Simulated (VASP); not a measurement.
# Al12H35Br (a cell with a defect) in VASP: electric field gradients with PBE

Aim: the electric field gradients of Al12H35Br (a cell with a defect) with PBE.

All numbers are computed with VASP 6.6.1; they aren't measurements. Logs are shortened: lines on timing, memory, paths and dates and some standing lists are left out, and cuts for length are marked.

## 1. The structure

The cell holds a defect, 48 atoms: a = 9.323 Å, b = 7.872 Å, c = 9.100 Å, α = 66.18°, β = 50.57°, γ = 63.25°.

## 2. Electric field gradients, PBE

Input file INCAR:

```
  PREC = Accurate
  ENCUT = 520
  EDIFF = 1E-8
  ISMEAR = -1
  SIGMA = 0.01
  LREAL = Auto
  LASPH = T
  NELM = 100
  ALGO = Fast
  ISIF = 2
  LWAVE = F
  LCHARG = F
  GGA = PE
  LEFG = T
  NBANDS = 69
```

Input file KPOINTS:

```
regular mesh
0
Gamma
  3 3 3
```

Input file POSCAR:

```
Al12H35Br
1.0
    0.0000000000      7.3403833200      5.7476738100
    5.3791188200      0.0000000000      5.7476738100
    5.3791188200      7.3403833200      0.0000000000
Al H Br
12 35 1
Direct
    0.1010582950      0.8989417050      0.8132806050
    0.6010582950      0.3989417050      0.3132806050
    0.8989417050      0.1010582950      0.1867193950
    0.3989417050      0.6010582950      0.6867193950
    0.4367193950      0.0632806050      0.1489417050
    0.9367193950      0.5632806050      0.6489417050
    0.0000000000      0.5000000000      0.0000000000
    0.5000000000      0.0000000000      0.5000000000
    0.0632806050      0.4367193950      0.3510582950
    0.5632806050      0.9367193950      0.8510582950
    0.2500000000      0.7500000000      0.2500000000
    0.7500000000      0.2500000000      0.7500000000
    0.0425812800      0.2557702900      0.0414523200
    0.5425812800      0.7557702900      0.5414523200
    0.2698592950      0.7301407050      0.8680529450
    0.4876195150      0.0123804850      0.3132800250
    0.9876195150      0.5123804850      0.8132800250
    0.2557702900      0.0425812800      0.6601961100
    0.7557702900      0.5425812800      0.1601961100
    0.0632800250      0.9367199750      0.2376195150
    0.5632800250      0.4367199750      0.7376195150
    0.3819470550      0.1180529450      0.9801407050
    0.8819470550      0.6180529450      0.4801407050
    0.2914523200      0.9101961100      0.2925812800
    0.7914523200      0.4101961100      0.7925812800
    0.1180529450      0.3819470550      0.5198592950
    0.6180529450      0.8819470550      0.0198592950
    0.0123804850      0.4876195150      0.1867199750
    0.5123804850      0.9876195150      0.6867199750
    0.0000000000      0.0000000000      0.0000000000
    0.5000000000      0.5000000000      0.5000000000
    0.2301407050      0.7698592950      0.6319470550
    0.7301407050      0.2698592950      0.1319470550
    0.9367199750      0.0632800250      0.7623804850
    0.4367199750      0.5632800250      0.2623804850
    0.9101961100      0.2914523200      0.5057702900
    0.4101961100      0.7914523200      0.0057702900
    0.5898038900      0.2085476800      0.9942297100
    0.0898038900      0.7085476800      0.4942297100
    0.4574187200      0.2442297100      0.4585476800
    0.9574187200      0.7442297100      0.9585476800
    0.2085476800      0.5898038900      0.2074187200
    0.7085476800      0.0898038900      0.7074187200
    0.2442297100      0.4574187200      0.8398038900
    0.7442297100      0.9574187200      0.3398038900
    0.2500000000      0.2500000000      0.2500000000
    0.7500000000      0.7500000000      0.7500000000
    0.7698592950      0.2301407050      0.3680529450
```

Potentials or basis: VASP PAW PBE potentials, release 64 (Al, H, Br).

Launch:

```
> cat potpaw_PBE.64/Al/POTCAR potpaw_PBE.64/H/POTCAR potpaw_PBE.64/Br/POTCAR > POTCAR
> mpirun -np 1 vasp_std > vasp.out
```

OUTCAR:

```text
PREC = Accurate
   ENCUT = 520
   EDIFF = 1E-8
   ISMEAR = -1
   LREAL = Auto
   LASPH = T
   NELM = 100
   ISIF = 2
   GGA = PE

 ion  position               nearest neighbor table
   1  0.101  0.899  0.813-  30 1.67  34 1.69  32 1.71  18 1.72  41 1.72  15 1.75   4 2.61   7 3.16
                             8 3.16   3 3.34
   2  0.601  0.399  0.313-  31 1.67  35 1.69  33 1.71  19 1.72  40 1.72  48 1.75   3 2.61   7 3.16
                             8 3.16   4 3.34
   3  0.899  0.101  0.187-  30 1.67  20 1.69  48 1.71  45 1.72  13 1.72  33 1.75   2 2.61   7 3.16
                             8 3.16   1 3.34
   4  0.399  0.601  0.687-  31 1.67  21 1.69  15 1.71  14 1.72  44 1.72  32 1.75   1 2.61   7 3.16
                             8 3.16   2 3.34
   5  0.437  0.063  0.149-  46 1.67  16 1.69  27 1.71  38 1.72  24 1.72  22 1.75  10 2.61  11 3.16
                            12 3.16   9 3.34
   6  0.937  0.563  0.649-  47 1.67  17 1.69  26 1.71  39 1.72  25 1.72  23 1.75   9 2.61  11 3.16
                            12 3.16  10 3.34
   7  0.000  0.500  0.000-  13 1.71  19 1.71  41 1.71  44 1.71  17 1.74  28 1.74   3 3.16   4 3.16
                             1 3.16   2 3.16
   8  0.500  0.000  0.500-  14 1.71  18 1.71  40 1.71  45 1.71  16 1.74  29 1.74   3 3.16   4 3.16
                             1 3.16   2 3.16
   9  0.063  0.437  0.351-  46 1.67  28 1.69  23 1.71  42 1.72  36 1.72  26 1.75   6 2.61  11 3.16
[... 41 lines left out ...]
  47  0.750  0.750  0.750-   6 1.67  10 1.67
  48  0.770  0.230  0.368-   3 1.71   2 1.75

  LATTYP: Found a face centered orthorhombic cell.
 ALAT       =    10.7582376400
 B/A-ratio  =     1.0685158671
 C/A-ratio  =     1.3646070231

  Lattice vectors:

 A1 = (   0.0000000000,   7.3403833200,  -5.7476738100)
 A2 = (   5.3791188200,   7.3403833200,   0.0000000000)
 A3 = (   5.3791188200,   0.0000000000,  -5.7476738100)

Analysis of symmetry for initial positions (statically):
=====================================================================
 Subroutine PRICEL returns:
 Original cell was already a primitive cell.

 Routine SETGRP: Setting up the symmetry group for a
 face centered orthorhombic supercell.

 Subroutine GETGRP returns: Found  2 space group operations
 (whereof  2 operations were pure point group operations)
 out of a pool of  8 trial point group operations.

The static configuration has the point symmetry C_1h.

Analysis of symmetry for dynamics (positions and initial velocities):
=====================================================================
 Subroutine PRICEL returns:
 Original cell was already a primitive cell.

 Routine SETGRP: Setting up the symmetry group for a
 face centered orthorhombic supercell.

 Subroutine GETGRP returns: Found  2 space group operations
 (whereof  2 operations were pure point group operations)
 out of a pool of  8 trial point group operations.

The dynamic configuration has the point symmetry C_1h.

 Subroutine INISYM returns: Found  2 space group operations
 (whereof  2 operations are pure point group operations),
 and found     1 'primitive' translations

----------------------------------------------------------------------------------------

                                     Primitive cell

  volume of cell :     453.8914

  direct lattice vectors                    reciprocal lattice vectors
     0.000000000  7.340383320  5.747673810    -0.092952027  0.068116334  0.086991715
     5.379118820  0.000000000  5.747673810     0.092952027 -0.068116334  0.086991715
     5.379118820  7.340383320  0.000000000     0.092952027  0.068116334 -0.086991715

  length of vectors
     9.322927733  7.872145420  9.100337717     0.144386539  0.144386539  0.144386539

  position of ions in fractional coordinates (direct lattice)
     0.101058295  0.898941705  0.813280605
     0.601058295  0.398941705  0.313280605
     0.898941705  0.101058295  0.186719395
     0.398941705  0.601058295  0.686719395
     0.436719395  0.063280605  0.148941705
     0.936719395  0.563280605  0.648941705
[... 40 lines left out ...]
     0.750000000  0.750000000  0.750000000
     0.769859295  0.230140705  0.368052945

  ion indices of the primitive-cell ions
[... 117 lines left out ...]
   NELECT =      78.0000    total number of electrons
   NUPDOWN=      -1.0000    fix difference up-down
   EMIN   =  10.00;   EMAX   =-10.00  energy-range for DOS
   EFERMI =   0.00;   METHOD = LEGACY
   ISMEAR =    -1;   SIGMA  =   0.01  broadening in eV -4-tet -1-fermi 0-gaus
   EFERMI_NEDOS =   21; number of points for ismear=-14 and -15
   IALGO  =     68    algorithm
   IMIX   =      4    mixing-type and parameters
     AMIX     =   0.40;   BMIX     =  1.00
     AMIX_MAG =   1.60;   BMIX_MAG =  1.00
  volume/ion in A,a.u.               =       9.46        63.81
  Fermi-wavevector in a.u.,A,eV,Ry     =   0.910170  1.719971 11.271187  0.828409
  Thomas-Fermi vector in A             =   2.034300
   LORBIT       =      0    0 simple, 1 ext, 2 COOP (PROOUT), +10 PAW based schemes
   GGA     = PE    functional components
   LHFCALC =     F    Hartree Fock is set to
   AEXX    =    0.0000 exact exchange contribution
   IVDW    =     0    specifies the selected vdW correction
   LEPSILON=     F    determine dielectric tensor
   LRPA    =     F    only Hartree local field effects (RPA)
 non-spin polarized calculation
 RMM-DIIS sequential band-by-band and
  energy-cutoff  :      520.00
  volume of cell :      453.89
 maximum number of plane-waves:     12245
 NGX is ok and might be reduce to    70
   NGX = 35   NGY = 29   NGZ = 33

 number of electron      77.9999999 magnetization

 Free energy of the ion-electron system (eV)
  ---------------------------------------------------
  ext. energy  EPLUGINS =         0.00000000
  ---------------------------------------------------
  free energy    TOTEN  =      -154.26131288 eV

  energy without entropy =     -154.26131288  energy(sigma->0) =     -154.26131288

 E-fermi :   0.9995     XC(G=0):  -8.2952

 val. band max:        0.7665117843   @ k =   0.3333   0.0000   0.3333
 cond. band min:       4.2695943165   @ k =   0.0000   0.3333   0.3333
 fundamental gap:      3.5030825322
 Fermi energy:         0.9994569825

 k-point     1 :       0.0000    0.0000    0.0000
  band No.  band energies     occupation
      1     -16.8244      2.00000
      2      -7.7668      2.00000
      3      -6.9853      2.00000
      4      -6.7750      2.00000
      5      -6.6373      2.00000
      6      -6.3549      2.00000
[... 529 lines left out ...]
     50       6.5051      0.00000
     51       6.5841      0.00000
 [bands above 51 left out]

------------------------ aborting loop because EDIFF is reached ----------------------------------------

  FORCE on cell =-STRESS in cart. coord.  units (eV):
  Direction    XX          YY          ZZ          XY          YZ          ZX
  --------------------------------------------------------------------------------------
  -------------------------------------------------------------------------------------
  Total       54.0140698     46.1463339     10.8481384     -0.5999572      0.0000000      0.0000000
  in kB      190.6625941    162.8905167     38.2925081     -2.1177702      0.0000000      0.0000000
  external PRESSURE =     130.6152063 kB  Pullay stress =       0.0000000 kB

 VOLUME and BASIS-vectors are now :
 -----------------------------------------------------------------------------
  energy-cutoff  :      520.00
  volume of cell :      453.89
      direct lattice vectors                 reciprocal lattice vectors
     0.000000000  7.340383320  5.747673810    -0.092952027  0.068116334  0.086991715
     5.379118820  0.000000000  5.747673810     0.092952027 -0.068116334  0.086991715
     5.379118820  7.340383320  0.000000000     0.092952027  0.068116334 -0.086991715

 POSITION                                       TOTAL-FORCE (eV/Angst)
 -----------------------------------------------------------------------------------
      9.21025      6.71160      5.74767        -0.074039     -0.042842     -0.000000
      3.83113      6.71160      5.74767         6.880446    -19.511814     -0.000000
      1.54799      7.96917      5.74767       -23.418555     -5.707335     -0.000000
      6.92711      7.96917      5.74767         0.098958     -0.169701     -0.000000
      1.14157      4.29898      2.87384        -0.037320      0.129748      0.023133
      6.52069     11.63936      8.62151        -0.037320      0.129748     -0.023133
[... 40 lines left out ...]
      8.06868     11.01057      8.62151         0.024299     -0.037047      0.017712
      3.21775      8.35271      5.74767        17.514579     27.832915     -0.000000
 -----------------------------------------------------------------------------------
    total drift:                                0.001130     -0.000388     -0.000027

  FREE ENERGIE OF THE ION-ELECTRON SYSTEM (eV)
  ---------------------------------------------------
  free  energy   TOTEN  =      -154.2613128768 eV

  energy  without entropy=     -154.2613128768  energy(sigma->0) =     -154.26131288

 Electric field gradients (V/A^2)
---------------------------------------------------------------------
 ion       V_xx      V_yy      V_zz      V_xy      V_xz      V_yz
---------------------------------------------------------------------
   1      -7.780     2.056     5.724     1.742     0.000    -0.000
   2      24.515   -69.280    44.765    34.882     0.000    -0.000
   3     -86.306    36.327    49.979   -35.933     0.000    -0.000
   4      -8.912     2.982     5.930     1.836     0.000    -0.000
   5      -7.606     1.159     6.447    -2.273     0.061    -0.034
   6      -7.606     1.159     6.447    -2.273    -0.061     0.034
[... 40 lines left out ...]
  47      13.767    -5.026    -8.741    -9.241    -0.004    -0.009
  48     -63.746   -30.870    94.616   -37.865     0.000    -0.000
---------------------------------------------------------------------

 Electric field gradients after diagonalization (V/A^2)
 (convention: |V_zz| > |V_xx| > |V_yy|)
----------------------------------------------------------------------
 ion       V_xx      V_yy      V_zz     asymmetry (V_yy - V_xx)/ V_zz
----------------------------------------------------------------------
   1       5.724     2.355    -8.080       0.417
   2      44.765    36.065   -80.830       0.108
   3      49.979    46.080   -96.059       0.041
   4       5.930     3.259    -9.189       0.291
   5       6.448     1.713    -8.161       0.580
   6       6.448     1.713    -8.161       0.580
[... 40 lines left out ...]
  47      -8.810    -8.740    17.550       0.004
  48     -88.587    -6.029    94.616       0.873
----------------------------------------------------------------------

           NMR quadrupolar parameters

 Cq : quadrupolar parameter    Cq=e*Q*V_zz/h
 eta: asymmetry parameters     (V_yy - V_xx)/ V_zz
 Q  : nuclear electric quadrupole moment in mb (millibarn)
----------------------------------------------------------------------
 ion       Cq(MHz)       eta       Q (mb)
----------------------------------------------------------------------
   1      -0.020       0.417       1.000
   2      -0.195       0.108       1.000
   3      -0.232       0.041       1.000
   4      -0.022       0.291       1.000
   5      -0.020       0.580       1.000
   6      -0.020       0.580       1.000
[... 40 lines left out ...]
  47       0.042       0.004       1.000
  48       0.229       0.873       1.000
----------------------------------------------------------------------
```

It took 12 min on 1 thread of AMD EPYC 9R45 (Zen 5), shared host; peak memory 0.69 GiB.

What came out:

| Property | Result |
| --- | --- |
| Free energy | -154.2613 eV |
| Pressure | 13.1 GPa |
| Largest force | 32.885 eV/Å |
| Band gap on the k mesh | 3.50 eV, indirect (least direct gap 3.57 eV) |

Forces in eV/Å, atoms in the order of the input:
```
Al   -0.074  -0.043   0.000
Al    6.880 -19.512   0.000
Al  -23.419  -5.707   0.000
Al    0.099  -0.170   0.000
Al   -0.037   0.130   0.023
Al   -0.037   0.130  -0.023
Al   -0.176  -0.313   0.305
Al   -0.176  -0.313  -0.305
Al    0.105   0.160   0.128
Al    0.105   0.160  -0.128
Al   -0.003  -0.030   0.000
Al    0.173   0.280   0.000
H    -0.460  -0.219   0.512
H    -0.048   0.047  -0.004
H     0.076   0.153   0.000
H    -0.061  -0.080  -0.068
H    -0.061  -0.080   0.068
H     0.054  -0.025  -0.002
H     0.066  -0.451   0.416
H    -0.264   0.082   0.000
H    -0.066   0.008   0.000
H     0.076  -0.152   0.001
H     0.076  -0.152  -0.001
H     0.056   0.014  -0.044
H     0.052   0.014  -0.024
H    -0.093   0.103  -0.004
H    -0.093   0.103   0.004
H     0.014  -0.034  -0.052
H     0.014  -0.034   0.052
H     0.073   0.028   0.000
H     0.498  -0.289   0.000
H    -0.055  -0.121   0.000
H    -0.522  -1.079   0.000
H    -0.024  -0.017   0.000
H    -0.038   0.016   0.000
H     0.072   0.176   0.076
H    -0.070  -0.047  -0.010
H     0.052   0.014   0.024
H     0.056   0.014   0.044
H     0.066  -0.451  -0.416
H     0.054  -0.025   0.002
H    -0.070  -0.047   0.010
H     0.072   0.176  -0.076
H    -0.048   0.047   0.004
H    -0.460  -0.219  -0.512
H     0.024  -0.037  -0.018
H     0.024  -0.037   0.018
Br   17.515  27.833   0.000
```

Levels at points of the mesh, in eV from the valence-band top:
| k point | band 36 | band 37 | band 38 | band 39 | band 40 | band 41 | band 42 | band 43 |
| --- | --- | --- | --- | --- | --- | --- | --- | --- |
| (0.00, 0.00, 0.00) | -0.74 | -0.39 | -0.20 | -0.07 | 3.71 | 3.83 | 3.94 | 4.11 |

Electric field gradients, principal values (V/Å²):
| atom | Vxx | Vyy | Vzz |
| --- | --- | --- | --- |
| 1 Al | 2.355 | 5.724 | -8.080 |
| 2 Al | 36.065 | 44.765 | -80.830 |
| 3 Al | 46.080 | 49.979 | -96.059 |
| 4 Al | 3.259 | 5.930 | -9.189 |
| 5 Al | 1.713 | 6.448 | -8.161 |
| 6 Al | 1.713 | 6.448 | -8.161 |
| 7 Al | -4.557 | -6.590 | 11.147 |
| 8 Al | -4.557 | -6.590 | 11.147 |
| 9 Al | 2.085 | 6.452 | -8.537 |
| 10 Al | 2.085 | 6.452 | -8.537 |
| 11 Al | -4.334 | -5.369 | 9.704 |
| 12 Al | -4.420 | -5.291 | 9.711 |
| 13 H | -4.329 | -7.498 | 11.827 |
| 14 H | -4.684 | -7.469 | 12.153 |
| 15 H | 0.562 | 5.763 | -6.325 |
| 16 H | -7.311 | -7.681 | 14.991 |
| 17 H | -7.311 | -7.681 | 14.991 |
| 18 H | -4.704 | -7.458 | 12.162 |
| 19 H | -4.341 | -7.512 | 11.853 |
| 20 H | -7.340 | -7.783 | 15.124 |
| 21 H | -7.299 | -7.665 | 14.964 |
| 22 H | 0.541 | 5.783 | -6.323 |
| 23 H | 0.541 | 5.783 | -6.323 |
| 24 H | -4.692 | -7.467 | 12.158 |
| 25 H | -4.754 | -7.456 | 12.210 |
| 26 H | 0.521 | 5.799 | -6.320 |
| 27 H | 0.521 | 5.799 | -6.320 |
| 28 H | -7.421 | -7.467 | 14.888 |
| 29 H | -7.422 | -7.466 | 14.888 |
| 30 H | -8.760 | -8.843 | 17.603 |
| 31 H | -8.521 | -8.976 | 17.497 |
| 32 H | 0.551 | 5.787 | -6.338 |
| 33 H | 1.766 | 4.979 | -6.745 |
| 34 H | -7.349 | -7.639 | 14.988 |
| 35 H | -7.395 | -7.620 | 15.015 |
| 36 H | -4.412 | -7.502 | 11.914 |
| 37 H | -4.691 | -7.497 | 12.187 |
| 38 H | -4.755 | -7.456 | 12.211 |
| 39 H | -4.693 | -7.466 | 12.159 |
| 40 H | -4.341 | -7.512 | 11.853 |
| 41 H | -4.703 | -7.458 | 12.161 |
| 42 H | -4.690 | -7.497 | 12.186 |
| 43 H | -4.411 | -7.502 | 11.914 |
| 44 H | -4.685 | -7.469 | 12.153 |
| 45 H | -4.329 | -7.498 | 11.827 |
| 46 H | -8.740 | -8.810 | 17.550 |
| 47 H | -8.740 | -8.810 | 17.550 |
| 48 Br | -6.029 | -88.587 | 94.616 |

PBE gaps usually lie below the measured ones, often by a third to a half.
